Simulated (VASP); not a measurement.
# NaAlO3 (Pm-3m) in VASP: single point with PBEsol

Aim: the single point of NaAlO3 with PBEsol.

All numbers are computed with VASP 6.6.1; they aren't measurements. Logs are shortened: lines on timing, memory, paths and dates and some standing lists are left out, and cuts for length are marked.

## 1. The cell of the first run

It takes space group Pm-3m (No. 221, cubic). The conventional cell has a = 3.754 Å, b = 3.754 Å, c = 3.754 Å, α = 90.00°, β = 90.00°, γ = 90.00°. Within 3.5 Å of Na (site symmetry m-3m) lie 12 O at 2.65 Å and 8 Al at 3.25 Å. Within 2.5 Å of Al (site symmetry m-3m) lie 6 O at 1.88 Å. Within 2.5 Å of O (site symmetry 4/mmm) lie 2 Al at 1.88 Å.

## 2. Single point, PBEsol

INCAR

```
PREC = Accurate ; ENCUT = 600
EDIFF = 1E-6 ; ISMEAR = -1
SIGMA = 0.1 ; LREAL = F
LASPH = T ; NELM = 120
ALGO = Normal ; ISIF = 2
LWAVE = F ; LCHARG = F
GGA = PS ; NBANDS = 22
GGA_COMPAT = F
```

KPOINTS

```
regular mesh
0
Gamma
  6 6 6
```

POSCAR

```
NaAlO3
1.0
    3.7543800000      0.0000000000      0.0000000000
    0.0000000000      3.7543800000      0.0000000000
    0.0000000000      0.0000000000      3.7543800000
Na Al O
1 1 3
Direct
    0.0000000000      0.0000000000      0.0000000000
    0.5000000000      0.5000000000      0.5000000000
    0.5000000000      0.5000000000      0.0000000000
    0.0000000000      0.5000000000      0.5000000000
    0.5000000000      0.0000000000      0.5000000000
```

Potentials or basis: VASP PAW PBE potentials, release 64 (Na_pv, Al, O).

Command:

```console
$ cat potpaw_PBE.64/Na_pv/POTCAR potpaw_PBE.64/Al/POTCAR potpaw_PBE.64/O/POTCAR > POTCAR
$ mpirun -np 1 vasp_std > vasp.out
```

OUTCAR:

```text
PREC = Accurate
   ENCUT = 600
   EDIFF = 1E-6
   ISMEAR = -1
   LREAL = F
   LASPH = T
   NELM = 120
   ISIF = 2
   GGA = PS

 ion  position               nearest neighbor table
   1  0.000  0.000  0.000-
   2  0.500  0.500  0.500-   3 1.88   4 1.88   5 1.88   3 1.88   5 1.88   4 1.88
   3  0.500  0.500  0.000-   2 1.88   2 1.88
   4  0.000  0.500  0.500-   2 1.88   2 1.88
   5  0.500  0.000  0.500-   2 1.88   2 1.88

  LATTYP: Found a simple cubic cell.
 ALAT       =     3.7543800000

  Lattice vectors:

 A1 = (   3.7543800000,   0.0000000000,   0.0000000000)
 A2 = (   0.0000000000,   3.7543800000,   0.0000000000)
 A3 = (   0.0000000000,   0.0000000000,   3.7543800000)

Analysis of symmetry for initial positions (statically):
=====================================================================
 Subroutine PRICEL returns:
 Original cell was already a primitive cell.

 Routine SETGRP: Setting up the symmetry group for a
 simple cubic supercell.

 Subroutine GETGRP returns: Found 48 space group operations
 (whereof 48 operations were pure point group operations)
 out of a pool of 48 trial point group operations.

The static configuration has the point symmetry O_h .

Analysis of symmetry for dynamics (positions and initial velocities):
=====================================================================
 Subroutine PRICEL returns:
 Original cell was already a primitive cell.

 Routine SETGRP: Setting up the symmetry group for a
 simple cubic supercell.

 Subroutine GETGRP returns: Found 48 space group operations
 (whereof 48 operations were pure point group operations)
 out of a pool of 48 trial point group operations.

The dynamic configuration has the point symmetry O_h .

 Subroutine INISYM returns: Found 48 space group operations
 (whereof 48 operations are pure point group operations),
 and found     1 'primitive' translations

----------------------------------------------------------------------------------------

                                     Primitive cell

  volume of cell :      52.9194

  direct lattice vectors                    reciprocal lattice vectors
     3.754380000  0.000000000  0.000000000     0.266355563  0.000000000  0.000000000
     0.000000000  3.754380000  0.000000000     0.000000000  0.266355563  0.000000000
     0.000000000  0.000000000  3.754380000     0.000000000  0.000000000  0.266355563

  length of vectors
     3.754380000  3.754380000  3.754380000     0.266355563  0.266355563  0.266355563

  position of ions in fractional coordinates (direct lattice)
     0.000000000  0.000000000  0.000000000
     0.500000000  0.500000000  0.500000000
     0.500000000  0.500000000  0.000000000
     0.000000000  0.500000000  0.500000000
     0.500000000  0.000000000  0.500000000

  ion indices of the primitive-cell ions
   primitive index   ion index
                 1           1
                 2           2
                 3           3
                 4           4
                 5           5

----------------------------------------------------------------------------------------

 KPOINTS: regular mesh

Automatic generation of k-mesh.
 Grid dimensions read from file:
 generate k-points for:    6    6    6

 Generating k-lattice:

  Cartesian coordinates                     Fractional coordinates (reciprocal lattice)
     0.044392594  0.000000000  0.000000000     0.166666667  0.000000000  0.000000000
     0.000000000  0.044392594  0.000000000     0.000000000  0.166666667  0.000000000
     0.000000000  0.000000000  0.044392594     0.000000000  0.000000000  0.166666667

  Length of vectors
     0.044392594  0.044392594  0.044392594

  Shift w.r.t. Gamma in fractional coordinates (k-lattice)
     0.000000000  0.000000000  0.000000000

 Subroutine IBZKPT returns following result:
 ===========================================

 Found     20 irreducible k-points:

 Following reciprocal coordinates:
            Coordinates               Weight
  0.000000  0.000000  0.000000      1.000000
  0.166667  0.000000  0.000000      6.000000
  0.333333  0.000000  0.000000      6.000000
  0.500000  0.000000  0.000000      3.000000
  0.166667  0.166667  0.000000     12.000000
  0.333333  0.166667  0.000000     24.000000
[... 12 lines left out ...]
  0.500000  0.500000  0.333333      6.000000
  0.500000  0.500000  0.500000      1.000000
   k-points           NKPTS =     20   k-points in BZ     NKDIM =     20   number of bands    NBANDS=     22
   number of dos      NEDOS =    301   number of ions     NIONS =      5
   total plane-waves  NPLWV =  27000
   dimension x,y,z NGX =    30 NGY =   30 NGZ =   30
   dimension x,y,z NGXF=    60 NGYF=   60 NGZF=   60
   ions per type =               1   1   3
   NGX,Y,Z   is equivalent  to a cutoff of  13.28, 13.28, 13.28 a.u.
   NGXF,Y,Z  is equivalent  to a cutoff of  26.57, 26.57, 26.57 a.u.
 SYSTEM =  unknown system
   PREC   = accura    normal or accurate (medium, high low for compatibility)
   ISTART =      0    job   : 0-new  1-cont  2-samecut
   ICHARG =      2    charge: 1-file 2-atom 10-const
   ISPIN  =      1    spin polarized calculation?
   LNONCOLLINEAR =      F non collinear calculations
   LSORBIT =      F    spin-orbit coupling
   LASPH  =      T    aspherical Exc in radial PAW
   ENCUT  =  600.0 eV  44.10 Ry    6.64 a.u.   7.50  7.50  7.50*2*pi/ulx,y,z
   NELM   =    120;   NELMIN=  2; NELMDL= -5     # of ELM steps
   EDIFF  = 0.1E-05   stopping-criterion for ELM
   LREAL  =      F    real-space projection
   EDIFFG = 0.1E-04   stopping-criterion for IOM
   NSW    =      0    number of steps for IOM
   IBRION =     -1    ionic relax: 0-MD 1-quasi-New 2-CG
   NFREE  =      0    steps in history (QN), initial steepest desc. (CG)
   ISIF   =      2    stress and relaxation
   ISYM   =      2    0-nonsym 1-usesym 2-fastsym
   POTIM  = 0.5000    time-step for ionic-motion
   TEBEG  =    0.0;   TEEND  =   0.0 temperature during run
   PSTRESS=    0.0 pullay stress
   NELECT =      28.0000    total number of electrons
   NUPDOWN=      -1.0000    fix difference up-down
   EMIN   =  10.00;   EMAX   =-10.00  energy-range for DOS
   EFERMI =   0.00;   METHOD = LEGACY
   ISMEAR =    -1;   SIGMA  =   0.10  broadening in eV -4-tet -1-fermi 0-gaus
   EFERMI_NEDOS =   21; number of points for ismear=-14 and -15
   IALGO  =     38    algorithm
   IMIX   =      4    mixing-type and parameters
     AMIX     =   0.40;   BMIX     =  1.00
     AMIX_MAG =   1.60;   BMIX_MAG =  1.00
  volume/ion in A,a.u.               =      10.58        71.42
  Fermi-wavevector in a.u.,A,eV,Ry     =   1.324106  2.502197 23.854490  1.753256
  Thomas-Fermi vector in A             =   2.453665
   LORBIT       =      0    0 simple, 1 ext, 2 COOP (PROOUT), +10 PAW based schemes
   GGA     = PS    functional components
   LHFCALC =     F    Hartree Fock is set to
   AEXX    =    0.0000 exact exchange contribution
   IVDW    =     0    specifies the selected vdW correction
   LEPSILON=     F    determine dielectric tensor
   LRPA    =     F    only Hartree local field effects (RPA)
 non-spin polarized calculation
  energy-cutoff  :      600.00
  volume of cell :       52.92
 maximum number of plane-waves:      1791
 NGX is ok and might be reduce to    30
   NGX = 15   NGY = 15   NGZ = 15

 number of electron      27.9999985 magnetization

 Free energy of the ion-electron system (eV)
  ---------------------------------------------------
  ext. energy  EPLUGINS =         0.00000000
  ---------------------------------------------------
  free energy    TOTEN  =       -29.74780754 eV

  energy without entropy =      -29.59749461  energy(sigma->0) =      -29.67265108

 E-fermi :   1.9397     XC(G=0): -10.5803

 val. band max:        1.8916167680   @ k =   0.3333   0.1667   0.1667
 cond. band min:       2.2011515774   @ k =   0.3333   0.3333   0.3333
 fundamental gap:      0.3095348094
 Fermi energy:         1.9396516506

 k-point     1 :       0.0000    0.0000    0.0000
  band No.  band energies     occupation
      1     -18.6423      2.00000
      2     -18.6423      2.00000
      3     -18.6423      2.00000
      4     -16.0005      2.00000
      5     -13.6564      2.00000
      6     -13.6564      2.00000
[... 14 lines left out ...]
     21      15.5609      0.00000
     22      15.5609      0.00000

 k-point     2 :       0.1667    0.0000    0.0000
  band No.  band energies     occupation
      1     -18.6595      2.00000
      2     -18.6413      2.00000
      3     -18.6413      2.00000
      4     -15.8648      2.00000
      5     -13.7996      2.00000
      6     -13.6475      2.00000
[... 14 lines left out ...]
     21      15.7975      0.00000
     22      15.7975      0.00000

 k-point     3 :       0.3333    0.0000    0.0000
  band No.  band energies     occupation
      1     -18.6924      2.00000
      2     -18.6395      2.00000
      3     -18.6395      2.00000
      4     -15.5159      2.00000
      5     -14.1662      2.00000
      6     -13.6294      2.00000
[... 14 lines left out ...]
     21      16.1999      0.00000
     22      16.3301      0.00000
[... 376 lines left out ...]
 k-point    19 :       0.5000    0.5000    0.3333
  band No.  band energies     occupation
      1     -18.6657      2.00000
      2     -18.6657      2.00000
      3     -18.6544      2.00000
      4     -14.3767      2.00000
      5     -14.3297      2.00000
      6     -14.3297      2.00000
[... 14 lines left out ...]
     21      16.0505      0.00000
     22      16.0638      0.00000

 k-point    20 :       0.5000    0.5000    0.5000
  band No.  band energies     occupation
      1     -18.6608      2.00000
      2     -18.6608      2.00000
      3     -18.6608      2.00000
      4     -14.3236      2.00000
      5     -14.3236      2.00000
      6     -14.3236      2.00000
[... 14 lines left out ...]
     21      16.0646      0.00000
     22      16.0646      0.00000

------------------------ aborting loop because EDIFF is reached ----------------------------------------

  FORCE on cell =-STRESS in cart. coord.  units (eV):
  Direction    XX          YY          ZZ          XY          YZ          ZX
  --------------------------------------------------------------------------------------
  -------------------------------------------------------------------------------------
  Total       -1.6937575     -1.6937575     -1.6937575      0.0000000     -0.0000000     -0.0000000
  in kB      -51.2798942    -51.2798942    -51.2798942      0.0000000     -0.0000000     -0.0000000
  external PRESSURE =     -51.2798942 kB  Pullay stress =       0.0000000 kB

 VOLUME and BASIS-vectors are now :
 -----------------------------------------------------------------------------
  energy-cutoff  :      600.00
  volume of cell :       52.92
      direct lattice vectors                 reciprocal lattice vectors
     3.754380000  0.000000000  0.000000000     0.266355563  0.000000000  0.000000000
     0.000000000  3.754380000  0.000000000     0.000000000  0.266355563  0.000000000
     0.000000000  0.000000000  3.754380000     0.000000000  0.000000000  0.266355563

 POSITION                                       TOTAL-FORCE (eV/Angst)
 -----------------------------------------------------------------------------------
      0.00000      0.00000      0.00000         0.000000      0.000000      0.000000
      1.87719      1.87719      1.87719         0.000000      0.000000      0.000000
      1.87719      1.87719      0.00000         0.000000      0.000000      0.000000
      0.00000      1.87719      1.87719         0.000000      0.000000      0.000000
      1.87719      0.00000      1.87719         0.000000      0.000000      0.000000
 -----------------------------------------------------------------------------------
    total drift:                                0.000000      0.000000     -0.000000

  FREE ENERGIE OF THE ION-ELECTRON SYSTEM (eV)
  ---------------------------------------------------
  free  energy   TOTEN  =       -29.7478075445 eV

  energy  without entropy=      -29.5974946077  energy(sigma->0) =      -29.67265108
```

Run time: 13 s. Hardware: 1 thread of Intel Xeon Platinum 8488C (Sapphire Rapids), shared host; peak memory 0.17 GiB.

Results:

| Property | Result |
| --- | --- |
| Free energy | -29.7478 eV |
| Pressure | -5.1 GPa |
| Band gap on the k mesh | zero (bands 14 and 15 overlap by 0.94 eV) |

Caveat: the cell stands under tension; the PAW data sets were made with another functional, which shifts forces and pressure a little.
